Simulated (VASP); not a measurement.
# EuP2Os2 (I4/mmm) in VASP: single point with LDA+U

Aim: the single point of EuP2Os2 with LDA+U.

Program: VASP 6.6.1. These are calculated values, not measurements. Logs are shortened: lines on timing, memory, paths and dates and some standing lists are left out, and cuts for length are marked.

## 1. The cell of the first run

It takes space group I4/mmm (No. 139, tetragonal). The conventional cell has a = 3.895 Å, b = 3.895 Å, c = 10.400 Å, α = 90.00°, β = 90.00°, γ = 90.00°. Within 4.1 Å of Eu (site symmetry 4/mmm) lie 10 P at 3.14 to 3.69 Å and 8 Os at 3.25 Å and 4 Eu at 3.89 Å. P (site symmetry 4mm) has 4 Os at 2.23 Å and 1 P at 3.01 Å and 4 Eu at 3.14 Å within 3.2 Å. Os (site symmetry -4m2) has 4 P at 2.23 Å and 4 Os at 2.75 Å within 3.0 Å.

## 2. Single point, LDA+U, collinear spin, ferromagnetic start

Input file INCAR:

```
ALGO = Normal
EDIFF = 1E-6
ENCUT = 520
GGA = CA
ISIF = 2
ISMEAR = -1
ISPIN = 2
KPAR = 4
LASPH = T
LCHARG = T
LDAU = T
LDAUJ = 0 0 0
LDAUL = 3 -1 -1
LDAUPRINT = 1
LDAUTYPE = 2
LDAUU = 6 0 0
LMAXMIX = 6
LORBIT = 11
LREAL = F
LVHAR = T
LWAVE = F
MAGMOM = 7.56 -0.02 -0.02 -0.02 -0.02
NBANDS = 34
NELM = 150
PREC = Accurate
SIGMA = 0.1
```

Input file KPOINTS:

```
k-points
0
Gamma
  14 14 14
```

Input file POSCAR:

```
EuP2Os2
1.0
   -1.9474609900      1.9474609900      5.2000743400
    1.9474609900     -1.9474609900      5.2000743400
    1.9474609900      1.9474609900     -5.2000743400
Eu P Os
1 2 2
Direct
    0.0000000000      0.0000000000      0.0000000000
    0.6448175700      0.6448175700      0.0000000000
    0.3551824300      0.3551824300      0.0000000000
    0.2500000000      0.7500000000      0.5000000000
    0.7500000000      0.2500000000      0.5000000000
```

Potentials or basis: VASP PAW PBE potentials, release 64 (Eu, P, Os).

Run with:

```bash
$ cat potpaw_PBE.64/Eu/POTCAR potpaw_PBE.64/P/POTCAR potpaw_PBE.64/Os/POTCAR > POTCAR
$ mpirun -np 4 vasp_std > vasp.out
```

OUTCAR:

```text
EDIFF = 1E-6
   ENCUT = 520
   GGA = CA
   ISIF = 2
   ISMEAR = -1
   ISPIN = 2
   LASPH = T
   LORBIT = 11
   LREAL = F
   NELM = 150
   PREC = Accurate

 ion  position               nearest neighbor table
   1  0.000  0.000  0.000-   2 3.14   2 3.14   2 3.14   3 3.14   2 3.14   3 3.14   3 3.14   3 3.14
                             4 3.25   4 3.25   5 3.25   5 3.25   5 3.25   4 3.25   4 3.25   5 3.25
   2  0.645  0.645  0.000-   4 2.23   5 2.23   4 2.23   5 2.23   1 3.14   1 3.14   1 3.14   1 3.14

   3  0.355  0.355  0.000-   4 2.23   5 2.23   4 2.23   5 2.23   1 3.14   1 3.14   1 3.14   1 3.14

   4  0.250  0.750  0.500-   2 2.23   3 2.23   3 2.23   2 2.23   5 2.75   5 2.75   5 2.75   5 2.75
                             1 3.25   1 3.25   1 3.25   1 3.25
   5  0.750  0.250  0.500-   2 2.23   3 2.23   3 2.23   2 2.23   4 2.75   4 2.75   4 2.75   4 2.75
                             1 3.25   1 3.25   1 3.25   1 3.25

  LATTYP: Found a body centered tetragonal cell.
 ALAT       =     3.8949219800
 C/A-ratio  =     2.6701815167

  Lattice vectors:

 A1 = (  -1.9474609900,   1.9474609900,   5.2000743400)
 A2 = (   1.9474609900,  -1.9474609900,   5.2000743400)
 A3 = (   1.9474609900,   1.9474609900,  -5.2000743400)

Analysis of symmetry for initial positions (statically):
=====================================================================
 Subroutine PRICEL returns:
 Original cell was already a primitive cell.

 Routine SETGRP: Setting up the symmetry group for a
 body centered tetragonal supercell.

 Subroutine GETGRP returns: Found 16 space group operations
 (whereof 16 operations were pure point group operations)
 out of a pool of 16 trial point group operations.

The static configuration has the point symmetry D_4h.

Analysis of symmetry for dynamics (positions and initial velocities):
=====================================================================
 Subroutine PRICEL returns:
 Original cell was already a primitive cell.

 Routine SETGRP: Setting up the symmetry group for a
 body centered tetragonal supercell.

 Subroutine GETGRP returns: Found 16 space group operations
 (whereof 16 operations were pure point group operations)
 out of a pool of 16 trial point group operations.

The dynamic configuration has the point symmetry D_4h.

Analysis of structural, dynamic, and magnetic symmetry:
=====================================================================
 Subroutine PRICEL returns:
 Original cell was already a primitive cell.

 Routine SETGRP: Setting up the symmetry group for a
 body centered tetragonal supercell.

 Subroutine GETGRP returns: Found 16 space group operations
 (whereof 16 operations were pure point group operations)
 out of a pool of 16 trial point group operations.

The overall configuration has the point symmetry D_4h.

 Subroutine INISYM returns: Found 16 space group operations
 (whereof 16 operations are pure point group operations),
[... 152 lines left out ...]
  0.0063  0.0000  0.9636  0.0000 -0.0000  0.0000  0.0000
 -0.0000 -0.0000  0.0000  0.9758  0.0000 -0.0000 -0.0000
  0.0000 -0.0000 -0.0000  0.0000  0.9636 -0.0000 -0.0063
  0.0000  0.0000  0.0000 -0.0000 -0.0000  0.9539 -0.0000
  0.0000  0.0000  0.0000 -0.0000 -0.0063 -0.0000  0.9678

spin component  2

  0.0014  0.0000 -0.0005 -0.0000  0.0000 -0.0000 -0.0000
  0.0000  0.0026  0.0000  0.0000 -0.0000 -0.0000 -0.0000
 -0.0005  0.0000  0.0029 -0.0000  0.0000  0.0000 -0.0000
 -0.0000  0.0000 -0.0000  0.0021 -0.0000  0.0000 -0.0000
  0.0000 -0.0000  0.0000 -0.0000  0.0029 -0.0000  0.0005
 -0.0000 -0.0000  0.0000  0.0000 -0.0000  0.0028 -0.0000
 -0.0000 -0.0000 -0.0000 -0.0000  0.0005 -0.0000  0.0014

 occupancies and eigenvectors

  o =  0.0013  v =  0.0000  0.0000  0.0000  0.0000  0.0000  0.0000  0.0000  0.0566 -0.0000  0.0172  0.0000 -0.2895  0.0000  0.9553      0.0000  0.0000  0.0000  0.0000  0.0000  0.0000  0.0000  0.0000  0.0000  0.0000  0.0000  0.0000  0.0000  0.0000
  o =  0.0013  v =  0.0000  0.0000  0.0000  0.0000  0.0000  0.0000  0.0000  0.9553  0.0000  0.2895  0.0000  0.0172 -0.0000 -0.0566      0.0000  0.0000  0.0000  0.0000  0.0000  0.0000  0.0000  0.0000  0.0000  0.0000  0.0000  0.0000  0.0000  0.0000
  o =  0.0021  v =  0.0000  0.0000  0.0000  0.0000  0.0000  0.0000  0.0000 -0.0000  0.0000  0.0000  1.0000  0.0000 -0.0000 -0.0000      0.0000  0.0000  0.0000  0.0000  0.0000  0.0000  0.0000  0.0000  0.0000  0.0000  0.0000  0.0000  0.0000  0.0000
  o =  0.0026  v =  0.0000  0.0000  0.0000  0.0000  0.0000  0.0000  0.0000  0.0000 -1.0000 -0.0000  0.0000 -0.0000  0.0000 -0.0000      0.0000  0.0000  0.0000  0.0000  0.0000  0.0000  0.0000  0.0000  0.0000  0.0000  0.0000  0.0000  0.0000  0.0000
  o =  0.0028  v =  0.0000  0.0000  0.0000  0.0000  0.0000  0.0000  0.0000 -0.0000 -0.0000  0.0000 -0.0000 -0.0000 -1.0000 -0.0000      0.0000  0.0000  0.0000  0.0000  0.0000  0.0000  0.0000  0.0000  0.0000  0.0000  0.0000  0.0000  0.0000  0.0000
  o =  0.0030  v =  0.0000  0.0000  0.0000  0.0000  0.0000  0.0000  0.0000 -0.2479 -0.0000  0.8179  0.0000 -0.4969  0.0000 -0.1506      0.0000  0.0000  0.0000  0.0000  0.0000  0.0000  0.0000  0.0000  0.0000  0.0000  0.0000  0.0000  0.0000  0.0000
  o =  0.0030  v =  0.0000  0.0000  0.0000  0.0000  0.0000  0.0000  0.0000  0.1506  0.0000 -0.4969  0.0000 -0.8179 -0.0000 -0.2479      0.0000  0.0000  0.0000  0.0000  0.0000  0.0000  0.0000  0.0000  0.0000  0.0000  0.0000  0.0000  0.0000  0.0000
  o =  0.9539  v = -0.0000 -0.0000  0.0000 -0.0000 -0.0000 -1.0000 -0.0000  0.0000  0.0000  0.0000  0.0000  0.0000  0.0000  0.0000      0.0000  0.0000  0.0000  0.0000  0.0000  0.0000  0.0000  0.0000  0.0000  0.0000  0.0000  0.0000  0.0000  0.0000
  o =  0.9591  v =  0.5827  0.0000 -0.8127  0.0000 -0.0002 -0.0000 -0.0001  0.0000  0.0000  0.0000  0.0000  0.0000  0.0000  0.0000      0.0000  0.0000  0.0000  0.0000  0.0000  0.0000  0.0000  0.0000  0.0000  0.0000  0.0000  0.0000  0.0000  0.0000
  o =  0.9591  v =  0.0001 -0.0000 -0.0002 -0.0000  0.8127 -0.0000  0.5827  0.0000  0.0000  0.0000  0.0000  0.0000  0.0000  0.0000      0.0000  0.0000  0.0000  0.0000  0.0000  0.0000  0.0000  0.0000  0.0000  0.0000  0.0000  0.0000  0.0000  0.0000
  o =  0.9609  v = -0.0000  1.0000  0.0000  0.0000 -0.0000 -0.0000  0.0000  0.0000  0.0000  0.0000  0.0000  0.0000  0.0000  0.0000      0.0000  0.0000  0.0000  0.0000  0.0000  0.0000  0.0000  0.0000  0.0000  0.0000  0.0000  0.0000  0.0000  0.0000
  o =  0.9724  v =  0.8127  0.0000  0.5827  0.0000 -0.0000  0.0000  0.0000  0.0000  0.0000  0.0000  0.0000  0.0000  0.0000  0.0000      0.0000  0.0000  0.0000  0.0000  0.0000  0.0000  0.0000  0.0000  0.0000  0.0000  0.0000  0.0000  0.0000  0.0000
  o =  0.9724  v = -0.0000 -0.0000  0.0000  0.0000 -0.5827  0.0000  0.8127  0.0000  0.0000  0.0000  0.0000  0.0000  0.0000  0.0000      0.0000  0.0000  0.0000  0.0000  0.0000  0.0000  0.0000  0.0000  0.0000  0.0000  0.0000  0.0000  0.0000  0.0000
  o =  0.9758  v =  0.0000  0.0000 -0.0000 -1.0000 -0.0000  0.0000  0.0000  0.0000  0.0000  0.0000  0.0000  0.0000  0.0000  0.0000      0.0000  0.0000  0.0000  0.0000  0.0000  0.0000  0.0000  0.0000  0.0000  0.0000  0.0000  0.0000  0.0000  0.0000

 number of electron      43.0000002 magnetization       6.9921376

 Free energy of the ion-electron system (eV)
  ---------------------------------------------------
  ext. energy  EPLUGINS =         0.00000000
  ---------------------------------------------------
  free energy    TOTEN  =       -51.05907995 eV

  energy without entropy =      -50.99785796  energy(sigma->0) =      -51.02846896

 E-fermi :   8.1724     XC(G=0): -12.4390

 val. band max:        8.1662335231   @ k =  -0.2857   0.3571   0.0714
 cond. band min:       8.1756342910   @ k =  -0.3571   0.3571   0.1429
 fundamental gap:      0.0094007679
 Fermi energy:         8.1723669155

 spin component 1

 k-point     1 :       0.0000    0.0000    0.0000
  band No.  band energies     occupation
      1     -31.6770      1.00000
      2     -10.9135      1.00000
      3     -10.7557      1.00000
      4     -10.7557      1.00000
      5      -6.2441      1.00000
      6      -4.1581      1.00000
[... 1721 lines left out ...]
     32      16.8276      0.00000
     33      16.9285      0.00000

 [... further k-points ...]

 [bands above 33 left out]

------------------------ aborting loop because EDIFF is reached ----------------------------------------

  FORCE on cell =-STRESS in cart. coord.  units (eV):
  Direction    XX          YY          ZZ          XY          YZ          ZX
  --------------------------------------------------------------------------------------
  -------------------------------------------------------------------------------------
  Total       14.4821883     14.4821883      8.1456814      0.0000000     -0.0000000      0.0000000
  in kB      294.1288979    294.1288979    165.4363432      0.0000000     -0.0000000      0.0000000
  external PRESSURE =     251.2313797 kB  Pullay stress =       0.0000000 kB

 VOLUME and BASIS-vectors are now :
 -----------------------------------------------------------------------------
  energy-cutoff  :      520.00
  volume of cell :       78.89
      direct lattice vectors                 reciprocal lattice vectors
    -1.947460990  1.947460990  5.200074340     0.000000000  0.256744552  0.096152472
     1.947460990 -1.947460990  5.200074340     0.256744552  0.000000000  0.096152472
     1.947460990  1.947460990 -5.200074340     0.256744552  0.256744552  0.000000000

 POSITION                                       TOTAL-FORCE (eV/Angst)
 -----------------------------------------------------------------------------------
      0.00000      0.00000      0.00000         0.000000      0.000000     -0.000000
      0.00000      0.00000      6.70620        -0.000000     -0.000000     -2.768580
      0.00000      0.00000      3.69395         0.000000      0.000000      2.768580
      1.94746     -0.00000      2.60004         0.000000      0.000000     -0.000000
     -0.00000      1.94746      2.60004         0.000000      0.000000     -0.000000
 -----------------------------------------------------------------------------------
    total drift:                                0.000000     -0.000000     -0.000000

  FREE ENERGIE OF THE ION-ELECTRON SYSTEM (eV)
  ---------------------------------------------------
  free  energy   TOTEN  =       -51.0590799512 eV

  energy  without entropy=      -50.9978579631  energy(sigma->0) =      -51.02846896

 total charge

# of ion       s       p       d       f       tot
--------------------------------------------------
    1        2.026   5.720   0.408   6.760  14.914
    2        1.010   1.529   0.000   0.000   2.538
    3        1.010   1.529   0.000   0.000   2.538
    4        0.661   0.825   6.602   0.000   8.088
    5        0.661   0.825   6.602   0.000   8.088
--------------------------------------------------
tot          5.368  10.427  13.612   6.760  36.166

 magnetization (x)

# of ion       s       p       d       f       tot
--------------------------------------------------
    1       -0.009  -0.083   0.075   6.729   6.712
    2       -0.006  -0.012   0.000   0.000  -0.018
    3       -0.006  -0.012   0.000   0.000  -0.018
    4       -0.003   0.005  -0.023   0.000  -0.021
    5       -0.003   0.005  -0.023   0.000  -0.021
--------------------------------------------------
tot         -0.026  -0.098   0.028   6.729   6.633
```

It took 23 min on 4 MPI ranks of Intel Xeon Platinum 8259CL at 2.50GHz (Skylake/Cascade Lake), shared host; peak memory 1.1 GiB.

Results:

```
Free energy                                           : -51.0591 eV
Pressure                                              : 25.1 GPa
Largest force                                         : 2.769 eV/Å
Band gap on the k mesh                                : zero (filled and empty bands overlap)
Net moment                                            : 6.99 μB per cell
Site moments                                          : Eu +6.71; P -0.02; Os -0.02 μB
Valence electrons inside the program's atomic spheres : Eu 14.91; P 2.54; Os 8.09
```

Forces in eV/Å, atoms in the order of the input:
```
Eu   0.000  0.000  0.000
P    0.000  0.000 -2.769
P    0.000  0.000  2.769
Os   0.000  0.000  0.000
Os   0.000  0.000  0.000
```

Stress tensor (GPa, compression positive):
```
29.41  0.00  0.00
 0.00 29.41  0.00
 0.00  0.00 16.54
```

Eigenvalues of the final occupation matrices:
```tsv
site	spin	trace	eigenvalues
site 1 f	1	6.75	0.95 0.96 0.96 0.96 0.97 0.97 0.98
site 1 f	2	0.02	0.00 0.00 0.00 0.00 0.00 0.00 0.00
```

Caveat: the cell stands under pressure; the PAW data sets were made with another functional, which shifts forces and pressure a little; spin-orbit coupling is left out, which moves the levels of the heavy elements; a cell with one magnetic atom can't hold antiferromagnetic order, which such compounds often take.
